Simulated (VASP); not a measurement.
# Rb2PdC2 in VASP: single point with r2SCAN

Aim: the single point of Rb2PdC2 with r2SCAN.

Everything below comes from runs of VASP 6.6.1. Logs are shortened: lines on timing, memory, paths and dates and some standing lists are left out, and cuts for length are marked.

## (1) The cell of the first run

The typed cell holds 5 atoms: a = 5.442 Å, b = 5.442 Å, c = 5.371 Å, α = 90.00°, β = 90.00°, γ = 120.00°.

## (2) Single point, r2SCAN

POSCAR reads:

```
Rb2PdC2
1.0
    5.4418332600      0.0000000000      0.0000000000
   -2.7209166300      4.7127651200      0.0000000000
    0.0000000000      0.0000000000      5.3714502800
C Rb Pd
2 2 1
Direct
    0.0000000000      0.0000000000      0.3809000000
    0.0000000000      0.0000000000      0.6191000000
    0.3333000000      0.6667000000      0.2775000000
    0.6667000000      0.3333000000      0.7225000000
    0.0000000000      0.0000000000      0.0000000000
```

INCAR.step1 reads:

```
ALGO = Normal
EDIFF = 1E-5
ENCUT = 660
GGA = PE
GGA_COMPAT = F
ISMEAR = -5
LASPH = T
LCHARG = F
LREAL = F
LWAVE = T
NBANDS = 30
NELM = 120
PREC = Accurate
SIGMA = 0.1
```

INCAR.step2 reads:

```
ALGO = Normal
EDIFF = 1E-6
ENCUT = 660
GGA_COMPAT = F
ISIF = 2
ISMEAR = -5
ISTART = 1
LASPH = T
LCHARG = T
LELF = T
LMIXTAU = T
LREAL = F
LVHAR = T
LWAVE = F
METAGGA = R2SCAN
NBANDS = 30
NELM = 120
PREC = Accurate
SIGMA = 0.1
```

KPOINTS reads:

```
k-points
0
Gamma
  6 6 5
```

Potentials or basis: VASP PAW PBE potentials, release 64 (C, Rb_sv, Pd_sv_GW).

Run with:

```bash
$ cat potpaw_PBE.64/C/POTCAR potpaw_PBE.64/Rb_sv/POTCAR potpaw_PBE.64/Pd_sv_GW/POTCAR > POTCAR
$ cp INCAR.step1 INCAR
$ mpirun -np 1 vasp_std > vasp.out
$ cp INCAR.step2 INCAR
$ mpirun -np 1 vasp_std > vasp.out
```

OUTCAR:

```text
EDIFF = 1E-6
   ENCUT = 660
   ISIF = 2
   ISMEAR = -5
   ISTART = 1
   LASPH = T
   LREAL = F
   METAGGA = R2SCAN
   NELM = 120
   PREC = Accurate

 ion  position               nearest neighbor table
   1  0.000  0.000  0.381-   2 1.28   5 2.05   3 3.19   3 3.19   3 3.19   4 3.64   4 3.64   4 3.64

   2  0.000  0.000  0.619-   1 1.28   5 2.05   4 3.19   4 3.19   4 3.19   3 3.64   3 3.64   3 3.64

   3  0.333  0.667  0.278-   1 3.19   1 3.19   1 3.19   5 3.48   5 3.48   5 3.48   2 3.64   2 3.64
                             2 3.64   4 3.95   4 3.95   4 3.95   4 4.33   4 4.33   4 4.33
   4  0.667  0.333  0.722-   2 3.19   2 3.19   2 3.19   5 3.48   5 3.48   5 3.48   1 3.64   1 3.64
                             1 3.64   3 3.95   3 3.95   3 3.95   3 4.33   3 4.33   3 4.33
   5  0.000  0.000  0.000-   1 2.05   2 2.05   3 3.48   4 3.48   3 3.48   4 3.48   4 3.48   3 3.48

  LATTYP: Found a hexagonal cell.
 ALAT       =     5.4418332600
 C/A-ratio  =     0.9870663108

  Lattice vectors:

 A1 = (   5.4418332600,   0.0000000000,   0.0000000000)
 A2 = (  -2.7209166300,   4.7127651200,   0.0000000000)
 A3 = (   0.0000000000,   0.0000000000,   5.3714502800)

Analysis of symmetry for initial positions (statically):
=====================================================================
 Subroutine PRICEL returns:
 Original cell was already a primitive cell.

 Routine SETGRP: Setting up the symmetry group for a
 hexagonal supercell.

 Subroutine GETGRP returns: Found  4 space group operations
 (whereof  4 operations were pure point group operations)
 out of a pool of 24 trial point group operations.

The static configuration has the point symmetry C_2h.

Analysis of symmetry for dynamics (positions and initial velocities):
=====================================================================
 Subroutine PRICEL returns:
 Original cell was already a primitive cell.

 Routine SETGRP: Setting up the symmetry group for a
 hexagonal supercell.

 Subroutine GETGRP returns: Found  4 space group operations
 (whereof  4 operations were pure point group operations)
 out of a pool of 24 trial point group operations.

The dynamic configuration has the point symmetry C_2h.

 Subroutine INISYM returns: Found  4 space group operations
 (whereof  4 operations are pure point group operations),
[... 103 lines left out ...]
   NELM   =    120;   NELMIN=  2; NELMDL=  0     # of ELM steps
   EDIFF  = 0.1E-05   stopping-criterion for ELM
   LREAL  =      F    real-space projection
   EDIFFG = 0.1E-04   stopping-criterion for IOM
   NSW    =      0    number of steps for IOM
   IBRION =     -1    ionic relax: 0-MD 1-quasi-New 2-CG
   NFREE  =      0    steps in history (QN), initial steepest desc. (CG)
   ISIF   =      2    stress and relaxation
   ISYM   =      2    0-nonsym 1-usesym 2-fastsym
   POTIM  = 0.5000    time-step for ionic-motion
   TEBEG  =    0.0;   TEEND  =   0.0 temperature during run
   PSTRESS=    0.0 pullay stress
   NELECT =      44.0000    total number of electrons
   NUPDOWN=      -1.0000    fix difference up-down
   EMIN   =  10.00;   EMAX   =-10.00  energy-range for DOS
   EFERMI =   0.00;   METHOD = LEGACY
   ISMEAR =    -5;   SIGMA  =   0.10  broadening in eV -4-tet -1-fermi 0-gaus
   EFERMI_NEDOS =   21; number of points for ismear=-14 and -15
   IALGO  =     38    algorithm
   IMIX   =      4    mixing-type and parameters
     AMIX     =   0.40;   BMIX     =  1.00
     AMIX_MAG =   1.60;   BMIX_MAG =  1.00
  volume/ion in A,a.u.               =      27.55       185.93
  Fermi-wavevector in a.u.,A,eV,Ry     =   1.119064  2.114724 17.038629  1.252304
  Thomas-Fermi vector in A             =   2.255700
   LORBIT       =      0    0 simple, 1 ext, 2 COOP (PROOUT), +10 PAW based schemes
   METAGGA = R2SCAN    functional components
   LHFCALC =     F    Hartree Fock is set to
   AEXX    =    0.0000 exact exchange contribution
   IVDW    =     0    specifies the selected vdW correction
   LEPSILON=     F    determine dielectric tensor
   LRPA    =     F    only Hartree local field effects (RPA)
 non-spin polarized calculation
 Fermi weights with tetrahedron method with Bloechl corrections
  energy-cutoff  :      660.00
  volume of cell :      137.76
 maximum number of plane-waves:      5350
 NGX is ok and might be reduce to    48
   NGX = 23   NGY = 23   NGZ = 23

 number of electron      43.9999997 magnetization

 Free energy of the ion-electron system (eV)
  ---------------------------------------------------
  ext. energy  EPLUGINS =         0.00000000
  ---------------------------------------------------
  free energy    TOTEN  =       -69.39311201 eV

  energy without entropy =      -69.39311201  energy(sigma->0) =      -69.39311201

 E-fermi :   0.8206     XC(G=0):  -8.4347

 val. band max:        0.6875272025   @ k =   0.5000   0.5000   0.4000
 cond. band min:       2.7924430122   @ k =   0.5000   0.0000   0.4000
 fundamental gap:      2.1049158097
 Fermi energy:         0.8206424039

 k-point     1 :       0.0000    0.0000    0.0000
  band No.  band energies     occupation
      1     -84.4565      2.00000
      2     -49.6188      2.00000
      3     -49.2418      2.00000
      4     -49.2417      2.00000
      5     -27.0850      2.00000
      6     -27.0209      2.00000
[... 781 lines left out ...]
     29       7.4282      0.00000
     30       7.7105      0.00000

 [... further k-points ...]

------------------------ aborting loop because EDIFF is reached ----------------------------------------

  FORCE on cell =-STRESS in cart. coord.  units (eV):
  Direction    XX          YY          ZZ          XY          YZ          ZX
  --------------------------------------------------------------------------------------
  -------------------------------------------------------------------------------------
  Total       -0.6073429     -0.6078917     -4.2482701     -0.0004755     -0.0000198      0.0000344
  in kB       -7.0636949     -7.0700779    -49.4094612     -0.0055297     -0.0002308      0.0004000
  external PRESSURE =     -21.1810780 kB  Pullay stress =       0.0000000 kB

 VOLUME and BASIS-vectors are now :
 -----------------------------------------------------------------------------
  energy-cutoff  :      660.00
  volume of cell :      137.76
      direct lattice vectors                 reciprocal lattice vectors
     5.441833260  0.000000000  0.000000000     0.183761602  0.106094827  0.000000000
    -2.720916630  4.712765120  0.000000000     0.000000000  0.212189654  0.000000000
     0.000000000  0.000000000  5.371450280     0.000000000  0.000000000  0.186169460

 POSITION                                       TOTAL-FORCE (eV/Angst)
 -----------------------------------------------------------------------------------
      0.00000      0.00000      2.04599        -0.000256      0.000148      0.585110
      0.00000      0.00000      3.32546         0.000256     -0.000148     -0.585110
     -0.00027      3.14200      1.49058         0.000582     -0.000336      0.018956
      2.72119      1.57076      3.88087        -0.000582      0.000336     -0.018956
      0.00000      0.00000      0.00000         0.000000      0.000000      0.000000
 -----------------------------------------------------------------------------------
    total drift:                                0.000000      0.000000      0.000000

  FREE ENERGIE OF THE ION-ELECTRON SYSTEM (eV)
  ---------------------------------------------------
  free  energy   TOTEN  =       -69.3931120063 eV

  energy  without entropy=      -69.3931120063  energy(sigma->0) =      -69.39311201
```

OSZICAR.step1:

```text
N       E                     dE             d eps       ncg     rms          rms(c)
DAV:   1     0.471199518087E+03    0.47120E+03   -0.23882E+04  3388   0.168E+03
DAV:   2     0.294718797003E+02   -0.44173E+03   -0.41965E+03  4474   0.569E+02
DAV:   3    -0.257143373892E+02   -0.55186E+02   -0.54222E+02  5000   0.158E+02
DAV:   4    -0.307242841342E+02   -0.50099E+01   -0.49850E+01  5226   0.460E+01
DAV:   5    -0.309136153666E+02   -0.18933E+00   -0.18906E+00  5318   0.854E+00    0.293E+01
DAV:   6    -0.284477407879E+02    0.24659E+01   -0.13897E+02  5632   0.803E+01    0.258E+01
DAV:   7    -0.242610817871E+02    0.41867E+01   -0.13708E+01  5270   0.484E+01    0.199E+01
DAV:   8    -0.242250477669E+02    0.36034E-01   -0.64130E+00  6032   0.256E+01    0.446E+00
DAV:   9    -0.239631499596E+02    0.26190E+00   -0.28616E+00  5344   0.172E+01    0.166E+00
DAV:  10    -0.239365824862E+02    0.26567E-01   -0.19787E-01  5242   0.474E+00    0.790E-01
DAV:  11    -0.239406388543E+02   -0.40564E-02   -0.19197E-02  3886   0.788E-01    0.487E-01
DAV:  12    -0.239420241490E+02   -0.13853E-02   -0.35809E-03  5008   0.330E-01    0.136E-01
DAV:  13    -0.239421741449E+02   -0.15000E-03   -0.10646E-03  4878   0.282E-01    0.312E-02
DAV:  14    -0.239422259738E+02   -0.51829E-04   -0.17997E-04  4484   0.726E-02    0.397E-02
DAV:  15    -0.239422295932E+02   -0.36193E-05   -0.14145E-05  3366   0.273E-02
   1 F= -.23942230E+02 E0= -.23942230E+02  d E =0.000000E+00
```

Wall time 13 min (1 thread of Intel Xeon Platinum 8488C (Sapphire Rapids), shared host); peak memory 0.62 GiB.

What came out:

```yaml
Free_energy: -69.3931 eV
Pressure: -2.1 GPa
Largest_force: 0.585 eV/Å
Band_gap_on_the_k_mesh: 2.10 eV
```

Forces in eV/Å, atoms in the order of the input:
```
C    0.000  0.000  0.585
C    0.000  0.000 -0.585
Rb   0.001  0.000  0.019
Rb  -0.001  0.000 -0.019
Pd   0.000  0.000  0.000
```

Stress tensor (GPa, compression positive):
```
-0.71  0.00  0.00
 0.00 -0.71  0.00
 0.00  0.00 -4.94
```

Caveat: the PAW data sets were made with another functional, which shifts forces and pressure a little. r2SCAN opens gaps a little over a GGA but as a rule still falls short of measured ones.
